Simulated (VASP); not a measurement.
# Nb4Ir3 in VASP: a series of runs, part 2 of 2

VASP 6.6.1.

**3. Work function, PBE**

The input, INCAR:

```
SYSTEM = Nb4Ir3
  ALGO = Normal
  DIPOL = 0.5 0.5 0.500
  EDIFF = 1E-7
  EFIELD = -0.1
  ENCUT = 520
  GGA = PE
  IDIPOL = 3
  ISIF = 2
  ISMEAR = -1
  LASPH = .True.
  LCHARG = .False.
  LDIPOL = .True.
  LREAL = .False.
  LVACPOTAV = .True.
  LVHAR = .True.
  LWAVE = .False.
  NELM = 80
  PREC = Accurate
  SIGMA = 0.05
```

The input, KPOINTS:

```
k-points
0
Gamma
  9 9 1
  0 0 0
```

The input, POSCAR:

```
Nb4Ir3
1.0
    2.8480000000      0.0000000000      0.0000000000
    0.0000000000      2.8480000000      0.0000000000
    0.0000000000      0.0000000000     26.5890000000
Nb Ir
4 3
Direct
    0.5000000000      0.5000000000      0.2820715333
    0.5000000000      0.5000000000      0.4273571778
    0.5000000000      0.5000000000      0.5726428222
    0.5000000000      0.5000000000      0.7179284667
    0.0000000000      0.0000000000      0.3547143556
    0.0000000000      0.0000000000      0.5000000000
    0.0000000000      0.0000000000      0.6452856444
```

Potentials or basis: VASP PAW PBE potentials, release 64 (Nb_sv, Ir).

Command:

```console
cat potpaw_PBE.64/Nb_sv/POTCAR potpaw_PBE.64/Ir/POTCAR > POTCAR
mpirun -np 1 vasp_std > vasp.out
```

OUTCAR:

```text
SYSTEM = Nb4Ir3
   EDIFF = 1E-7
   ENCUT = 520
   GGA = PE
   ISIF = 2
   ISMEAR = -1
   LASPH = .True.
   LREAL = .False.
   NELM = 80
   PREC = Accurate

 ion  position               nearest neighbor table
   1  0.500  0.500  0.282-   5 2.79   5 2.79   5 2.79   5 2.79
   2  0.500  0.500  0.427-   5 2.79   5 2.79   5 2.79   5 2.79   6 2.79   6 2.79   6 2.79   6 2.79

   3  0.500  0.500  0.573-   7 2.79   7 2.79   7 2.79   7 2.79   6 2.79   6 2.79   6 2.79   6 2.79

   4  0.500  0.500  0.718-   7 2.79   7 2.79   7 2.79   7 2.79
   5  0.000  0.000  0.355-   2 2.79   2 2.79   2 2.79   2 2.79   1 2.79   1 2.79   1 2.79   1 2.79

   6  0.000  0.000  0.500-   2 2.79   3 2.79   2 2.79   3 2.79   2 2.79   3 2.79   2 2.79   3 2.79

   7  0.000  0.000  0.645-   3 2.79   3 2.79   3 2.79   3 2.79   4 2.79   4 2.79   4 2.79   4 2.79

  LATTYP: Found a simple tetragonal cell.
 ALAT       =     2.8480000000
 C/A-ratio  =     9.3360252809

  Lattice vectors:

 A1 = (   2.8480000000,   0.0000000000,   0.0000000000)
 A2 = (   0.0000000000,   2.8480000000,   0.0000000000)
 A3 = (   0.0000000000,   0.0000000000,  26.5890000000)

Analysis of symmetry for initial positions (statically):
=====================================================================
 Subroutine PRICEL returns:
 Original cell was already a primitive cell.

 Routine SETGRP: Setting up the symmetry group for a
 simple tetragonal supercell.

 Subroutine GETGRP returns: Found 16 space group operations
 (whereof 16 operations were pure point group operations)
 out of a pool of 16 trial point group operations.

The static configuration has the point symmetry D_4h.

Analysis of symmetry for dynamics (positions and initial velocities):
=====================================================================
 An external electric field (EFIELD) may reduce the allowed symmetry operations
 Subroutine PRICEL returns:
 Original cell was already a primitive cell.

 Routine SETGRP: Setting up the symmetry group for a
 simple tetragonal supercell.

 Subroutine GETGRP returns: Found  8 space group operations
 (whereof  8 operations were pure point group operations)
 out of a pool of 16 trial point group operations.

The dynamic configuration has the point symmetry C_4v.

 Subroutine INISYM returns: Found  8 space group operations
 (whereof  8 operations are pure point group operations),
 and found     1 'primitive' translations

----------------------------------------------------------------------------------------

                                     Primitive cell

  volume of cell :     215.6661

  direct lattice vectors                    reciprocal lattice vectors
     2.848000000  0.000000000  0.000000000     0.351123596  0.000000000  0.000000000
     0.000000000  2.848000000  0.000000000     0.000000000  0.351123596  0.000000000
     0.000000000  0.000000000 26.589000000     0.000000000  0.000000000  0.037609538

  length of vectors
     2.848000000  2.848000000 26.589000000     0.351123596  0.351123596  0.037609538

  position of ions in fractional coordinates (direct lattice)
     0.500000000  0.500000000  0.282071533
     0.500000000  0.500000000  0.427357178
     0.500000000  0.500000000  0.572642822
[... 57 lines left out ...]
  0.444444  0.444444  0.000000      4.000000
   k-points           NKPTS =     15   k-points in BZ     NKDIM =     15   number of bands    NBANDS=     47
   number of dos      NEDOS =    301   number of ions     NIONS =      7
   total plane-waves  NPLWV = 115200
   dimension x,y,z NGX =    24 NGY =   24 NGZ =  200
   dimension x,y,z NGXF=    48 NGYF=   48 NGZF=  400
   ions per type =               4   3
   NGX,Y,Z   is equivalent  to a cutoff of  14.01, 14.01, 12.50 a.u.
   NGXF,Y,Z  is equivalent  to a cutoff of  28.02, 28.02, 25.01 a.u.
 SYSTEM =  Nb4Ir3
   PREC   = accura    normal or accurate (medium, high low for compatibility)
   ISTART =      0    job   : 0-new  1-cont  2-samecut
   ICHARG =      2    charge: 1-file 2-atom 10-const
   ISPIN  =      1    spin polarized calculation?
   LNONCOLLINEAR =      F non collinear calculations
   LSORBIT =      F    spin-orbit coupling
   LASPH  =      T    aspherical Exc in radial PAW
   ENCUT  =  520.0 eV  38.22 Ry    6.18 a.u.   5.30  5.30 49.44*2*pi/ulx,y,z
   NELM   =     80;   NELMIN=  2; NELMDL= -5     # of ELM steps
   EDIFF  = 0.1E-06   stopping-criterion for ELM
   LREAL  =      F    real-space projection
   EDIFFG = 0.1E-05   stopping-criterion for IOM
   NSW    =      0    number of steps for IOM
   IBRION =     -1    ionic relax: 0-MD 1-quasi-New 2-CG
   NFREE  =      0    steps in history (QN), initial steepest desc. (CG)
   ISIF   =      2    stress and relaxation
   ISYM   =      2    0-nonsym 1-usesym 2-fastsym
   POTIM  = 0.5000    time-step for ionic-motion
   TEBEG  =    0.0;   TEEND  =   0.0 temperature during run
   PSTRESS=    0.0 pullay stress
   NELECT =      79.0000    total number of electrons
   NUPDOWN=      -1.0000    fix difference up-down
   EMIN   =  10.00;   EMAX   =-10.00  energy-range for DOS
   EFERMI =   0.00;   METHOD = LEGACY
   ISMEAR =    -1;   SIGMA  =   0.05  broadening in eV -4-tet -1-fermi 0-gaus
   EFERMI_NEDOS =   21; number of points for ismear=-14 and -15
   IALGO  =     38    algorithm
   IMIX   =      4    mixing-type and parameters
     AMIX     =   0.40;   BMIX     =  1.00
     AMIX_MAG =   1.60;   BMIX_MAG =  1.00
  volume/ion in A,a.u.               =      30.81       207.91
  Fermi-wavevector in a.u.,A,eV,Ry     =   1.171359  2.213547 18.668295  1.372081
  Thomas-Fermi vector in A             =   2.307804
   LORBIT       =      0    0 simple, 1 ext, 2 COOP (PROOUT), +10 PAW based schemes
   GGA     = PE    functional components
   LHFCALC =     F    Hartree Fock is set to
   AEXX    =    0.0000 exact exchange contribution
   IVDW    =     0    specifies the selected vdW correction
   LEPSILON=     F    determine dielectric tensor
   LRPA    =     F    only Hartree local field effects (RPA)
 non-spin polarized calculation
  energy-cutoff  :      520.00
  volume of cell :      215.67
 maximum number of plane-waves:      5851
 NGX is ok and might be reduce to    24
   NGX = 11   NGY = 11   NGZ = 99

 dipolmoment           0.000000      0.000000      0.059819 electrons x Angstroem

 number of electron      79.0000006 magnetization

 dipolmoment           0.000000      0.000000     -0.072304 electrons x Angstroem

 Free energy of the ion-electron system (eV)
  ---------------------------------------------------
  ext. energy  EPLUGINS =         0.00000000
  ---------------------------------------------------
  free energy    TOTEN  =       -67.95893180 eV

  energy without entropy =      -67.88248335  energy(sigma->0) =      -67.92070757

 E-fermi :   3.6813     XC(G=0):  -7.6941

 val. band max:        3.6773879194   @ k =   0.1111   0.1111   0.0000
 cond. band min:       3.6855294207   @ k =   0.2222   0.1111   0.0000
 fundamental gap:      0.0081415013
 Fermi energy:         3.6813369495

 k-point     1 :       0.0000    0.0000    0.0000
  band No.  band energies     occupation
      1     -51.3874      2.00000
      2     -51.3846      2.00000
      3     -51.1685      2.00000
      4     -51.1651      2.00000
      5     -27.5736      2.00000
      6     -27.5680      2.00000
[... 739 lines left out ...]
     46       6.9590      0.00000
     47       7.1373      0.00000

------------------------ aborting loop because EDIFF is reached ----------------------------------------

  FORCE on cell =-STRESS in cart. coord.  units (eV):
  Direction    XX          YY          ZZ          XY          YZ          ZX
  --------------------------------------------------------------------------------------
  -------------------------------------------------------------------------------------
  Total       -0.9589954     -0.9589954      1.6501975      0.0000000      0.0000000      0.0000000
  in kB       -7.1243484     -7.1243484     12.2592678      0.0000000      0.0000000      0.0000000
  external PRESSURE =      -0.6631430 kB  Pullay stress =       0.0000000 kB

 VOLUME and BASIS-vectors are now :
 -----------------------------------------------------------------------------
  energy-cutoff  :      520.00
  volume of cell :      215.67
      direct lattice vectors                 reciprocal lattice vectors
     2.848000000  0.000000000  0.000000000     0.351123596  0.000000000  0.000000000
     0.000000000  2.848000000  0.000000000     0.000000000  0.351123596  0.000000000
     0.000000000  0.000000000 26.589000000     0.000000000  0.000000000  0.037609538

 POSITION                                       TOTAL-FORCE (eV/Angst)
 -----------------------------------------------------------------------------------
      1.42400      1.42400      7.50000        -0.000000     -0.000000      0.299786
      1.42400      1.42400     11.36300         0.000000      0.000000     -0.076862
      1.42400      1.42400     15.22600         0.000000      0.000000      0.071345
      1.42400      1.42400     19.08900        -0.000000     -0.000000     -0.299765
      0.00000      0.00000      9.43150         0.000000      0.000000     -0.633131
      0.00000      0.00000     13.29450         0.000000     -0.000000      0.002222
      0.00000      0.00000     17.15750         0.000000      0.000000      0.636405
 -----------------------------------------------------------------------------------
    total drift:                                0.000000     -0.000000      0.000496

  FREE ENERGIE OF THE ION-ELECTRON SYSTEM (eV)
  ---------------------------------------------------
  free  energy   TOTEN  =       -67.9589317979 eV

  energy  without entropy=      -67.8824833472  energy(sigma->0) =      -67.92070757

 vacuum level on the upper side and lower side of the slab         8.743         8.062
```

Wall time 7.6 min (1 thread of Intel Xeon 6975P-C (Granite Rapids), shared host); peak memory 0.39 GiB.

What came out:

```yaml
Free_energy: -67.9589 eV
Largest_force: 0.636 eV/Å
Band_gap_on_the_k_mesh: none (metal or under the smearing width)
Work_function_of_the_upper_face: 5.06 eV
Work_function_of_the_lower_face: 4.38 eV
```

Forces in eV/Å, atoms in the order of the input:
```
Nb   0.000  0.000  0.300
Nb   0.000  0.000 -0.077
Nb   0.000  0.000  0.071
Nb   0.000  0.000 -0.300
Ir   0.000  0.000 -0.633
Ir   0.000  0.000  0.002
Ir   0.000  0.000  0.636
```

The run has no spin-orbit coupling, so splittings on Ir are missing.

**4. Work function, PBE**

Edit INCAR of step 3 so:

```diff
@@ -4,3 +4,3 @@
   EDIFF = 1E-7
-  EFIELD = -0.1
+  EFIELD = 0
   ENCUT = 520
```

KPOINTS is that of step 3.

POSCAR is that of step 3.

Potentials or basis: VASP PAW PBE potentials, release 64 (Nb_sv, Ir).

Command:

```console
cat potpaw_PBE.64/Nb_sv/POTCAR potpaw_PBE.64/Ir/POTCAR > POTCAR
mpirun -np 1 vasp_std > vasp.out
```

OUTCAR:

```text
SYSTEM = Nb4Ir3
   EDIFF = 1E-7
   ENCUT = 520
   GGA = PE
   ISIF = 2
   ISMEAR = -1
   LASPH = .True.
   LREAL = .False.
   NELM = 80
   PREC = Accurate

 ion  position               nearest neighbor table
   1  0.500  0.500  0.282-   5 2.79   5 2.79   5 2.79   5 2.79
   2  0.500  0.500  0.427-   5 2.79   5 2.79   5 2.79   5 2.79   6 2.79   6 2.79   6 2.79   6 2.79

   3  0.500  0.500  0.573-   7 2.79   7 2.79   7 2.79   7 2.79   6 2.79   6 2.79   6 2.79   6 2.79

   4  0.500  0.500  0.718-   7 2.79   7 2.79   7 2.79   7 2.79
   5  0.000  0.000  0.355-   2 2.79   2 2.79   2 2.79   2 2.79   1 2.79   1 2.79   1 2.79   1 2.79

   6  0.000  0.000  0.500-   2 2.79   3 2.79   2 2.79   3 2.79   2 2.79   3 2.79   2 2.79   3 2.79

   7  0.000  0.000  0.645-   3 2.79   3 2.79   3 2.79   3 2.79   4 2.79   4 2.79   4 2.79   4 2.79

  LATTYP: Found a simple tetragonal cell.
 ALAT       =     2.8480000000
 C/A-ratio  =     9.3360252809

  Lattice vectors:

 A1 = (   2.8480000000,   0.0000000000,   0.0000000000)
 A2 = (   0.0000000000,   2.8480000000,   0.0000000000)
 A3 = (   0.0000000000,   0.0000000000,  26.5890000000)

Analysis of symmetry for initial positions (statically):
=====================================================================
 Subroutine PRICEL returns:
 Original cell was already a primitive cell.

 Routine SETGRP: Setting up the symmetry group for a
 simple tetragonal supercell.

 Subroutine GETGRP returns: Found 16 space group operations
 (whereof 16 operations were pure point group operations)
 out of a pool of 16 trial point group operations.

The static configuration has the point symmetry D_4h.

Analysis of symmetry for dynamics (positions and initial velocities):
=====================================================================
 Subroutine PRICEL returns:
 Original cell was already a primitive cell.

 Routine SETGRP: Setting up the symmetry group for a
 simple tetragonal supercell.

 Subroutine GETGRP returns: Found 16 space group operations
[... 130 lines left out ...]
   AEXX    =    0.0000 exact exchange contribution
   IVDW    =     0    specifies the selected vdW correction
   LEPSILON=     F    determine dielectric tensor
   LRPA    =     F    only Hartree local field effects (RPA)
 non-spin polarized calculation
  energy-cutoff  :      520.00
  volume of cell :      215.67
 maximum number of plane-waves:      5851
 NGX is ok and might be reduce to    24
   NGX = 11   NGY = 11   NGZ = 99

 number of electron      79.0000006 magnetization

 dipolmoment           0.000000      0.000000      0.000000 electrons x Angstroem

 Free energy of the ion-electron system (eV)
  ---------------------------------------------------
  ext. energy  EPLUGINS =         0.00000000
  ---------------------------------------------------
  free energy    TOTEN  =       -67.95531624 eV

  energy without entropy =      -67.87886877  energy(sigma->0) =      -67.91709251

 E-fermi :   3.6818     XC(G=0):  -7.6924

 val. band max:        3.6779596614   @ k =   0.1111   0.1111   0.0000
 cond. band min:       3.6860069628   @ k =   0.2222   0.1111   0.0000
 fundamental gap:      0.0080473014
 Fermi energy:         3.6818160570

 k-point     1 :       0.0000    0.0000    0.0000
  band No.  band energies     occupation
      1     -51.3855      2.00000
      2     -51.3855      2.00000
      3     -51.1680      2.00000
      4     -51.1647      2.00000
      5     -27.5705      2.00000
      6     -27.5702      2.00000
[... 739 lines left out ...]
     46       6.9595      0.00000
     47       7.1377      0.00000

------------------------ aborting loop because EDIFF is reached ----------------------------------------

  FORCE on cell =-STRESS in cart. coord.  units (eV):
  Direction    XX          YY          ZZ          XY          YZ          ZX
  --------------------------------------------------------------------------------------
  -------------------------------------------------------------------------------------
  Total       -0.9605098     -0.9605098      1.6522318      0.0000000      0.0000000      0.0000000
  in kB       -7.1355986     -7.1355986     12.2743806      0.0000000      0.0000000      0.0000000
  external PRESSURE =      -0.6656055 kB  Pullay stress =       0.0000000 kB

 VOLUME and BASIS-vectors are now :
 -----------------------------------------------------------------------------
  energy-cutoff  :      520.00
  volume of cell :      215.67
      direct lattice vectors                 reciprocal lattice vectors
     2.848000000  0.000000000  0.000000000     0.351123596  0.000000000  0.000000000
     0.000000000  2.848000000  0.000000000     0.000000000  0.351123596  0.000000000
     0.000000000  0.000000000 26.589000000     0.000000000  0.000000000  0.037609538

 POSITION                                       TOTAL-FORCE (eV/Angst)
 -----------------------------------------------------------------------------------
      1.42400      1.42400      7.50000        -0.000000     -0.000000      0.299996
      1.42400      1.42400     11.36300        -0.000000      0.000000     -0.074168
      1.42400      1.42400     15.22600        -0.000000      0.000000      0.074168
      1.42400      1.42400     19.08900         0.000000     -0.000000     -0.299996
      0.00000      0.00000      9.43150        -0.000000      0.000000     -0.634730
      0.00000      0.00000     13.29450        -0.000000      0.000000      0.000000
      0.00000      0.00000     17.15750        -0.000000      0.000000      0.634730
 -----------------------------------------------------------------------------------
    total drift:                                0.000000     -0.000000      0.000000

  FREE ENERGIE OF THE ION-ELECTRON SYSTEM (eV)
  ---------------------------------------------------
  free  energy   TOTEN  =       -67.9553162435 eV

  energy  without entropy=      -67.8788687681  energy(sigma->0) =      -67.91709251

 vacuum level on the upper side and lower side of the slab         8.405         8.405
```

stdout:

```text
POSCAR found type information on POSCAR NbIr
 POSCAR found :  2 types and       7 ions
 scaLAPACK will be used
 LDA part: xc-table for (Slater+PW92), standard interpolation
 POSCAR, INCAR and KPOINTS ok, starting setup
 FFT: planning ... GRIDC
 FFT: planning ... GRID_SOFT
 FFT: planning ... GRID
 WAVECAR not read
 entering main loop
 -----------------------------------------------------------------------------
|                                                                             |
|           W    W    AA    RRRRR   N    N  II  N    N   GGGG   !!!           |
|           W    W   A  A   R    R  NN   N  II  NN   N  G    G  !!!           |
|           W    W  A    A  R    R  N N  N  II  N N  N  G       !!!           |
|           W WW W  AAAAAA  RRRRR   N  N N  II  N  N N  G  GGG   !            |
|           WW  WW  A    A  R   R   N   NN  II  N   NN  G    G                |
|           W    W  A    A  R    R  N    N  II  N    N   GGGG   !!!           |
|                                                                             |
|     Did not find any points to average over, which means that no vacuum     |
|     field-free region was found. Please increase the size of  your cell     |
|     in the dimension of the dipole correction to obtain accurate            |
|     workfunction values.                                                    |
|                                                                             |
 -----------------------------------------------------------------------------
```

Wall time 4.2 min (1 thread of Intel Xeon 6975P-C (Granite Rapids), shared host); peak memory 0.38 GiB.

What came out:

```
Free energy                     : -67.9553 eV
Largest force                   : 0.635 eV/Å
Band gap on the k mesh          : none (metal or under the smearing width)
Work function of the upper face : 4.72 eV
Work function of the lower face : 4.72 eV
```

Forces on the atoms (eV/Å):
```
Nb   0.000  0.000  0.300
Nb   0.000  0.000 -0.074
Nb   0.000  0.000  0.074
Nb   0.000  0.000 -0.300
Ir   0.000  0.000 -0.635
Ir   0.000  0.000  0.000
Ir   0.000  0.000  0.635
```

Levels at points of the mesh, in eV from the Fermi level:
| k point | band 38 | band 39 | band 40 | band 41 | band 42 | band 43 | band 44 | band 45 |
| --- | --- | --- | --- | --- | --- | --- | --- | --- |
| (0.00, 0.00, 0.00) | -0.35 | -0.28 | -0.25 | -0.18 | -0.06 | 0.24 | 1.19 | 1.42 |

The run has no spin-orbit coupling, so splittings on Ir are missing.
